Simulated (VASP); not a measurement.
# NbCr3 (Fm-3m) in VASP: further runs

The runs below take NbCr3 through single point, relaxation of cell and atoms, with PBEsol.

All numbers are computed with VASP 6.6.1; they aren't measurements. Logs are shortened: lines on timing, memory, paths and dates and some standing lists are left out, and cuts for length are marked.

## 1. The cell of the first run

The structure is cubic, space group Fm-3m (No. 225). Conventional cell: a = 5.880 Å, b = 5.880 Å, c = 5.880 Å, α = 90.00°, β = 90.00°, γ = 90.00°. Nb (site symmetry m-3m) has 14 Cr at 2.55 to 2.94 Å within 3.4 Å. Cr (site symmetry -43m) has 4 Nb at 2.55 Å and 10 Cr at 2.55 to 2.94 Å within 3.4 Å. Within 3.4 Å of Cr (site symmetry m-3m) lie 8 Cr at 2.55 Å and 6 Nb at 2.94 Å.

## 2. Single point, PBEsol

INCAR

```
SYSTEM = NbCr3
PREC = Accurate ; ENCUT = 520
EDIFF = 1E-6 ; ISMEAR = 0
SIGMA = 0.15 ; LREAL = .FALSE.
LASPH = .TRUE. ; NELM = 100
ALGO = Normal ; ISIF = 2
LWAVE = .FALSE. ; LCHARG = .FALSE.
GGA = PS ; NBANDS = 32
```

KPOINTS

```
regular mesh
0
G
  14 14 14
  0 0 0
```

POSCAR

```
NbCr3
1.0
    0.0000000000      2.9402114722      2.9402114722
    2.9402114722      0.0000000000      2.9402114722
    2.9402114722      2.9402114722      0.0000000000
Nb Cr
1 3
Direct
    0.0000000000      0.0000000000      0.0000000000
    0.7500000000      0.7500000000      0.7500000000
    0.2500000000      0.2500000000      0.2500000000
    0.5000000000      0.5000000000      0.5000000000
```

Potentials or basis: VASP PAW PBE potentials, release 64 (Nb_sv, Cr_pv).

Launch:

```sh
$ cat potpaw_PBE.64/Nb_sv/POTCAR potpaw_PBE.64/Cr_pv/POTCAR > POTCAR
$ mpirun -np 1 vasp_std > vasp.out
```

OUTCAR:

```text
SYSTEM = NbCr3
   PREC = Accurate
   ENCUT = 520
   EDIFF = 1E-6
   ISMEAR = 0
   LREAL = .FALSE.
   LASPH = .TRUE.
   NELM = 100
   ISIF = 2
   GGA = PS

 ion  position               nearest neighbor table
   1  0.000  0.000  0.000-   2 2.55   3 2.55   2 2.55   2 2.55   2 2.55   3 2.55   3 2.55   3 2.55
                             4 2.94   4 2.94   4 2.94   4 2.94   4 2.94   4 2.94
   2  0.750  0.750  0.750-   1 2.55   4 2.55   4 2.55   4 2.55   4 2.55   1 2.55   1 2.55   1 2.55
                             3 2.94   3 2.94   3 2.94   3 2.94   3 2.94   3 2.94
   3  0.250  0.250  0.250-   1 2.55   4 2.55   1 2.55   1 2.55   1 2.55   4 2.55   4 2.55   4 2.55
                             2 2.94   2 2.94   2 2.94   2 2.94   2 2.94   2 2.94
   4  0.500  0.500  0.500-   2 2.55   3 2.55   3 2.55   3 2.55   3 2.55   2 2.55   2 2.55   2 2.55
                             1 2.94   1 2.94   1 2.94   1 2.94   1 2.94   1 2.94

  LATTYP: Found a face centered cubic cell.
 ALAT       =     5.8804229444

  Lattice vectors:

 A1 = (   0.0000000000,   2.9402114722,   2.9402114722)
 A2 = (   2.9402114722,   0.0000000000,   2.9402114722)
 A3 = (   2.9402114722,   2.9402114722,   0.0000000000)

Analysis of symmetry for initial positions (statically):
=====================================================================
 Subroutine PRICEL returns:
 Original cell was already a primitive cell.

 Routine SETGRP: Setting up the symmetry group for a
 face centered cubic supercell.

 Subroutine GETGRP returns: Found 48 space group operations
 (whereof 48 operations were pure point group operations)
 out of a pool of 48 trial point group operations.

The static configuration has the point symmetry O_h .

Analysis of symmetry for dynamics (positions and initial velocities):
=====================================================================
 Subroutine PRICEL returns:
 Original cell was already a primitive cell.

 Routine SETGRP: Setting up the symmetry group for a
 face centered cubic supercell.

 Subroutine GETGRP returns: Found 48 space group operations
 (whereof 48 operations were pure point group operations)
 out of a pool of 48 trial point group operations.

The dynamic configuration has the point symmetry O_h .

 Subroutine INISYM returns: Found 48 space group operations
 (whereof 48 operations are pure point group operations),
 and found     1 'primitive' translations

----------------------------------------------------------------------------------------

                                     Primitive cell

  volume of cell :      50.8353

  direct lattice vectors                    reciprocal lattice vectors
     0.000000000  2.940211472  2.940211472    -0.170055795  0.170055795  0.170055795
     2.940211472  0.000000000  2.940211472     0.170055795 -0.170055795  0.170055795
     2.940211472  2.940211472  0.000000000     0.170055795  0.170055795 -0.170055795

  length of vectors
     4.158086940  4.158086940  4.158086940     0.294545277  0.294545277  0.294545277

  position of ions in fractional coordinates (direct lattice)
     0.000000000  0.000000000  0.000000000
     0.750000000  0.750000000  0.750000000
     0.250000000  0.250000000  0.250000000
     0.500000000  0.500000000  0.500000000

  ion indices of the primitive-cell ions
   primitive index   ion index
                 1           1
                 2           2
                 3           3
                 4           4

----------------------------------------------------------------------------------------

 KPOINTS: regular mesh

Automatic generation of k-mesh.
 Grid dimensions read from file:
 generate k-points for:   14   14   14

 Generating k-lattice:

  Cartesian coordinates                     Fractional coordinates (reciprocal lattice)
    -0.012146843  0.012146843  0.012146843     0.071428571  0.000000000  0.000000000
     0.012146843 -0.012146843  0.012146843     0.000000000  0.071428571  0.000000000
     0.012146843  0.012146843 -0.012146843     0.000000000  0.000000000  0.071428571

  Length of vectors
     0.021038948  0.021038948  0.021038948

  Shift w.r.t. Gamma in fractional coordinates (k-lattice)
     0.000000000  0.000000000  0.000000000

 Subroutine IBZKPT returns following result:
 ===========================================

 Found    104 irreducible k-points:

 Following reciprocal coordinates:
            Coordinates               Weight
  0.000000  0.000000  0.000000      1.000000
  0.071429  0.000000  0.000000      8.000000
  0.142857  0.000000  0.000000      8.000000
  0.214286  0.000000  0.000000      8.000000
  0.285714  0.000000  0.000000      8.000000
  0.357143  0.000000  0.000000      8.000000
[... 16 lines left out ...]
  0.214286  0.142857  0.000000     24.000000
  0.285714  0.142857  0.000000     24.000000
 [... further k-points ...]
   k-points           NKPTS =    104   k-points in BZ     NKDIM =    104   number of bands    NBANDS=     32
[... 50 lines left out ...]
  energy-cutoff  :      520.00
  volume of cell :       50.84
 maximum number of plane-waves:      1387
   NGX = 15   NGY = 15   NGZ = 15

 number of electron      48.9999978 magnetization

 Free energy of the ion-electron system (eV)
  ---------------------------------------------------
  ext. energy  EPLUGINS =         0.00000000
  ---------------------------------------------------
  free energy    TOTEN  =       -41.38056195 eV

  energy without entropy =      -41.35468847  energy(sigma->0) =      -41.36762521

 E-fermi :  11.2868     XC(G=0): -13.6262

 val. band max:       11.2867500595   @ k =   0.3571   0.0714   0.0000
 cond. band min:      11.3026564865   @ k =  -0.3571   0.3571   0.0000
 fundamental gap:      0.0159064271
 Fermi energy:        11.2867503277

 k-point     1 :       0.0000    0.0000    0.0000
  band No.  band energies     occupation
      1     -42.7923      2.00000
      2     -31.5832      2.00000
      3     -31.5832      2.00000
      4     -31.5832      2.00000
      5     -31.3792      2.00000
      6     -31.3792      2.00000
[... 24 lines left out ...]
     31      14.6109      0.00000
     32      14.6109      0.00000

 k-point     2 :       0.0714    0.0000    0.0000
  band No.  band energies     occupation
      1     -42.7926      2.00000
      2     -31.5865      2.00000
      3     -31.5861      2.00000
      4     -31.5861      2.00000
      5     -31.3765      2.00000
      6     -31.3765      2.00000
[... 24 lines left out ...]
     31      14.5760      0.00000
     32      14.5760      0.00000

 k-point     3 :       0.1429    0.0000    0.0000
  band No.  band energies     occupation
      1     -42.7932      2.00000
      2     -31.5942      2.00000
      3     -31.5940      2.00000
      4     -31.5940      2.00000
      5     -31.3693      2.00000
      6     -31.3693      2.00000
[... 24 lines left out ...]
     31      14.4610      0.00000
     32      14.4610      0.00000

 k-point     4 :       0.2143    0.0000    0.0000
  band No.  band energies     occupation
      1     -42.7941      2.00000
      2     -31.6044      2.00000
      3     -31.6044      2.00000
      4     -31.6012      2.00000
      5     -31.3601      2.00000
      6     -31.3601      2.00000
[... 24 lines left out ...]
     31      14.2587      0.00000
     32      14.2587      0.00000

 k-point     5 :       0.2857    0.0000    0.0000
  band No.  band energies     occupation
      1     -42.7951      2.00000
      2     -31.6150      2.00000
      3     -31.6150      2.00000
      4     -31.6029      2.00000
      5     -31.3511      2.00000
      6     -31.3511      2.00000
[... 584 lines left out ...]
     31      14.2136      0.00000
     32      14.6805      0.00000

 k-point    22 :       0.1429    0.1429    0.0000
  band No.  band energies     occupation
      1     -42.7934      2.00000
      2     -31.6091      2.00000
      3     -31.6091      2.00000
      4     -31.5751      2.00000
      5     -31.3593      2.00000
      6     -31.3593      2.00000
[... 24 lines left out ...]
     31      13.9225      0.00000
     32      14.4729      0.00000

 k-point    23 :       0.2143    0.1429    0.0000
  band No.  band energies     occupation
      1     -42.7941      2.00000
      2     -31.6210      2.00000
      3     -31.6202      2.00000
      4     -31.5744      2.00000
      5     -31.3506      2.00000
      6     -31.3495      2.00000
[... 24 lines left out ...]
     31      13.6412      0.00000
     32      14.4877      0.00000

 k-point    24 :       0.2857    0.1429    0.0000
  band No.  band energies     occupation
      1     -42.7949      2.00000
      2     -31.6323      2.00000
      3     -31.6283      2.00000
      4     -31.5793      2.00000
      5     -31.3395      2.00000
      6     -31.3394      2.00000
[... 24 lines left out ...]
     31      13.4172      0.00000
     32      14.3501      0.00000

 [... further k-points ...]

------------------------ aborting loop because EDIFF is reached ----------------------------------------

  FORCE on cell =-STRESS in cart. coord.  units (eV):
  Direction    XX          YY          ZZ          XY          YZ          ZX
  --------------------------------------------------------------------------------------
  -------------------------------------------------------------------------------------
  Total       -0.1160082     -0.1160082     -0.1160082     -0.0000000     -0.0000000      0.0000000
  in kB       -3.6562297     -3.6562297     -3.6562297     -0.0000000     -0.0000000      0.0000000
  external PRESSURE =      -3.6562297 kB  Pullay stress =       0.0000000 kB

 VOLUME and BASIS-vectors are now :
 -----------------------------------------------------------------------------
  energy-cutoff  :      520.00
  volume of cell :       50.84
      direct lattice vectors                 reciprocal lattice vectors
     0.000000000  2.940211472  2.940211472    -0.170055795  0.170055795  0.170055795
     2.940211472  0.000000000  2.940211472     0.170055795 -0.170055795  0.170055795
     2.940211472  2.940211472  0.000000000     0.170055795  0.170055795 -0.170055795

 POSITION                                       TOTAL-FORCE (eV/Angst)
 -----------------------------------------------------------------------------------
      0.00000      0.00000      0.00000         0.000000     -0.000000      0.000000
      4.41032      4.41032      4.41032        -0.000000     -0.000000     -0.000000
      1.47011      1.47011      1.47011         0.000000      0.000000      0.000000
      2.94021      2.94021      2.94021         0.000000     -0.000000      0.000000
 -----------------------------------------------------------------------------------
    total drift:                                0.000000     -0.000000      0.000000

  FREE ENERGIE OF THE ION-ELECTRON SYSTEM (eV)
  ---------------------------------------------------
  free  energy   TOTEN  =       -41.3805619481 eV

  energy  without entropy=      -41.3546884691  energy(sigma->0) =      -41.36762521
```

Run time: 95 s. Hardware: 1 thread of AMD EPYC 9R45 (Zen 5), shared host; peak memory 0.25 GiB.

What came out:

| Property | Result |
| --- | --- |
| Free energy | -41.3806 eV |
| Pressure | -0.4 GPa |
| Band gap on the k mesh | zero (an odd number of electrons rules out a gap without spin polarisation) |

Levels at points of the mesh, in eV from the Fermi level:
| k point | band 23 | band 24 | band 25 | band 26 | band 27 | band 28 |
| --- | --- | --- | --- | --- | --- | --- |
| (0.00, 0.00, 0.00) | -0.51 | -0.51 | -0.51 | 1.26 | 1.26 | 1.61 |
| (0.50, 0.00, 0.00) | -1.67 | -1.52 | -1.52 | 1.18 | 1.18 | 1.61 |
| (0.50, 0.50, 0.00) | -0.19 | 0.15 | 0.15 | 0.77 | 1.07 | 1.55 |

Caveat: the PAW data sets were made with another functional, which shifts forces and pressure a little; the run has no spin polarisation. Spin polarisation is off, so any magnetic state and its effect on volume and gap are missing.

## 3. Single point, PBEsol

INCAR

```
SYSTEM = NbCr3
PREC = Accurate
ENCUT = 520
EDIFF = 1E-7
ISMEAR = 0
SIGMA = 0.1
LREAL = .FALSE.
LASPH = .TRUE.
NELM = 100
ALGO = Normal
ISIF = 2
LWAVE = .FALSE.
LCHARG = .FALSE.
GGA = PS
NBANDS = 32
```

KPOINTS

```
regular mesh
0
G
  12 12 12
  0 0 0
```

POSCAR is that of step 2.

Potentials or basis: VASP PAW PBE potentials, release 64 (Nb_sv, Cr_pv).

Launch:

```sh
$ cat potpaw_PBE.64/Nb_sv/POTCAR potpaw_PBE.64/Cr_pv/POTCAR > POTCAR
$ mpirun -np 1 vasp_std > vasp.out
```

Run time: 68 s. Hardware: 1 thread of AMD EPYC 9R45 (Zen 5), shared host; peak memory 0.21 GiB.

Results (log left out):

- Free energy: -41.3715 eV
- Pressure: -0.4 GPa
- Band gap on the k mesh: zero (an odd number of electrons rules out a gap without spin polarisation)

Levels at points of the mesh, in eV from the Fermi level:
```csv
k point,band 22,band 23,band 24,band 25,band 26,band 27,band 28,band 29
"(0.00, 0.00, 0.00)",-1.51,-0.50,-0.50,-0.50,1.28,1.28,1.63,1.63
"(0.50, 0.00, 0.00)",-1.74,-1.65,-1.50,-1.50,1.20,1.20,1.63,1.63
"(0.50, 0.50, 0.00)",-0.18,-0.18,0.17,0.17,0.78,1.08,1.57,1.61
```

Caveat: the PAW data sets were made with another functional, which shifts forces and pressure a little; the run has no spin polarisation. Spin polarisation is off, so any magnetic state and its effect on volume and gap are missing.

## 4. Relaxation of cell and atoms, PBEsol

INCAR

```
ALGO = Normal
EDIFF = 1E-6
EDIFFG = -0.005
ENCUT = 600
GGA = PS
IBRION = 2
ISIF = 3
ISMEAR = 0
LASPH = T
LCHARG = F
LREAL = F
LWAVE = F
NELM = 100
NSW = 100
PREC = Accurate
SIGMA = 0.1
```

KPOINTS

```
k-points
0
Gamma
  12 12 12
```

POSCAR

```
NbCr3
1.0
    0.0000000000      2.9408022253      2.9408022253
    2.9408022253      0.0000000000      2.9408022253
    2.9408022253      2.9408022253      0.0000000000
Nb Cr
1 3
Direct
    0.0000000000      0.0000000000      0.0000000000
    0.7500000000      0.7500000000      0.7500000000
    0.2500000000      0.2500000000      0.2500000000
    0.5000000000      0.5000000000      0.5000000000
```

Launch:

```sh
$ cat potpaw_PBE.64/Nb_sv/POTCAR potpaw_PBE.64/Cr_pv/POTCAR > POTCAR
$ mpirun -np 1 vasp_std > vasp.out
```

It took 3.8 min on 1 thread of AMD EPYC 9R45 (Zen 5), shared host; peak memory 0.26 GiB.

Results (log left out):

- Free energy: -41.3719 eV
- Relaxed volume: 12.69 Å³/atom
- Relaxed cell: a = 4.156 Å, b = 4.156 Å, c = 4.156 Å, α = 60.00°, β = 60.00°, γ = 60.00°
- Space group after relaxing (to 0.1 Å): Fm-3m (No. 225)
- Energy gained by relaxing: 0.1 meV/atom
- Ionic steps: 3
- Pressure after relaxing: 0.0 GPa
- Band gap on the k mesh: zero (an odd number of electrons rules out a gap without spin polarisation)

The path:
```tsv
step	energy change (eV)	largest force (eV/Å)	pressure (GPa)	volume (Å³)
1	0.0000	0.0000	-0.59	50.87
2	0.0005	0.0000	1.02	50.52
3	-0.0002	0.0000	0.00	50.75
```

Final structure:
```
Nb Cr
1.0
     0.00000    2.93849    2.93849
     2.93849    0.00000    2.93849
     2.93849    2.93849    0.00000
Nb Cr
1 3
Cartesian
  0.0000 0.0000 0.0000
  4.4077 4.4077 4.4077
  1.4692 1.4692 1.4692
  2.9385 2.9385 2.9385
```

Levels at points of the mesh, in eV from the Fermi level:
```tsv
k point	band 23	band 24	band 25	band 26	band 27	band 28
(0.00, 0.00, 0.00)	-0.50	-0.50	-0.50	1.28	1.28	1.63
(0.50, 0.00, 0.00)	-1.66	-1.50	-1.50	1.20	1.20	1.63
(0.50, 0.50, 0.00)	-0.18	0.17	0.17	0.78	1.09	1.57
```

Caveat: the PAW data sets were made with another functional, which shifts forces and pressure a little; the run has no spin polarisation. Spin polarisation is off, so any magnetic state and its effect on volume and gap are missing.

## 5. Single point, PBEsol, collinear spin, ferromagnetic start

This run uses another cell than the first one, of 13.26 Å³/atom.

INCAR

```
SYSTEM = NbCr3
  ALGO = Normal
  EDIFF = 1E-6
  ENCUT = 520
  GGA = PS
  ISIF = 2
  ISMEAR = 0
  ISPIN = 2
  LASPH = .True.
  LCHARG = .True.
  LELF = .True.
  LMAXMIX = 4
  LORBIT = 11
  LREAL = .False.
  LVHAR = .True.
  LWAVE = .False.
  MAGMOM = 0 3 3 3
  NBANDS = 36
  NELM = 150
  PREC = Accurate
  SIGMA = 0.1
```

KPOINTS

```
k-points
0
Gamma
  6 6 6
  0 0 0
```

POSCAR

```
NbCr3
1.0
    0.0000000000      2.9821470000      2.9821470000
    2.9821470000      0.0000000000      2.9821470000
    2.9821470000      2.9821470000      0.0000000000
Nb Cr
1 3
Direct
    0.0000000000      0.0000000000      0.0000000000
    0.7500000000      0.7500000000      0.7500000000
    0.2500000000      0.2500000000      0.2500000000
    0.5000000000      0.5000000000      0.5000000000
```

Launch:

```sh
$ cat potpaw_PBE.64/Nb_sv/POTCAR potpaw_PBE.64/Cr_pv/POTCAR > POTCAR
$ mpirun -np 1 vasp_std > vasp.out
```

It took 53 s on 1 thread of AMD EPYC 9R45 (Zen 5), shared host; peak memory 0.19 GiB.

The run converged. Its results:

```
Free energy                                           : -41.3035 eV
Pressure                                              : -9.9 GPa
Net moment                                            : 0.00 μB per cell
Valence electrons inside the program's atomic spheres : Nb 10.84; Cr 10.98, 10.87 (each value once)
```

Levels at points of the mesh, in eV from the Fermi level:
Spin up:
```
           k point  band 22  band 23  band 24  band 25  band 26  band 27  band 28  band 29
(0.00, 0.00, 0.00)    -1.43    -0.43    -0.43    -0.43     1.24     1.24     1.57     1.57
(0.50, 0.00, 0.00)    -1.62    -1.55    -1.39    -1.39     1.17     1.17     1.56     1.56
(0.50, 0.50, 0.00)    -0.13    -0.13     0.19     0.19     0.78     1.06     1.51     1.53
```
Spin down:
```csv
k point,band 22,band 23,band 24,band 25,band 26,band 27,band 28,band 29
"(0.00, 0.00, 0.00)",-1.43,-0.43,-0.43,-0.43,1.24,1.24,1.57,1.57
"(0.50, 0.00, 0.00)",-1.62,-1.55,-1.39,-1.39,1.17,1.17,1.56,1.56
"(0.50, 0.50, 0.00)",-0.13,-0.13,0.19,0.19,0.78,1.06,1.51,1.53
```

Caveat: the cell stands under tension; the moments typed at the start vanished in this run; the PAW data sets were made with another functional, which shifts forces and pressure a little.

## 6. Summary

| task | cell | k mesh | cutoff (eV) | smearing | gap on the mesh (eV) | pressure (GPa) |
| --- | --- | --- | --- | --- | --- | --- |
| single point | a = 4.158 Å, angles 60.0°, 4 atoms | 14 × 14 × 14 | 520 | gaussian 0.15 eV | none | -0.4 |
| single point | a = 4.158 Å, angles 60.0°, 4 atoms | 12 × 12 × 12 | 520 | gaussian 0.1 eV | none | -0.4 |
| relaxation of cell and atoms | relaxed from a = 4.159 Å, angles 60.0°, 4 atoms | 12 × 12 × 12 | 600 | gaussian 0.1 eV | none | 0.0 |

Alike in all rows: level PBEsol; potentials or basis VASP PAW PBE potentials, release 64 (Nb_sv, Cr_pv); no spin polarisation.

Caveats: the PAW data sets were made with another functional, which shifts forces and pressure a little; the run has no spin polarisation.

Total energies depend on the potentials used, so only differences within one code and one set of settings carry meaning.

The gap in the log of VASP goes by the Fermi energy; the results here count the filled bands.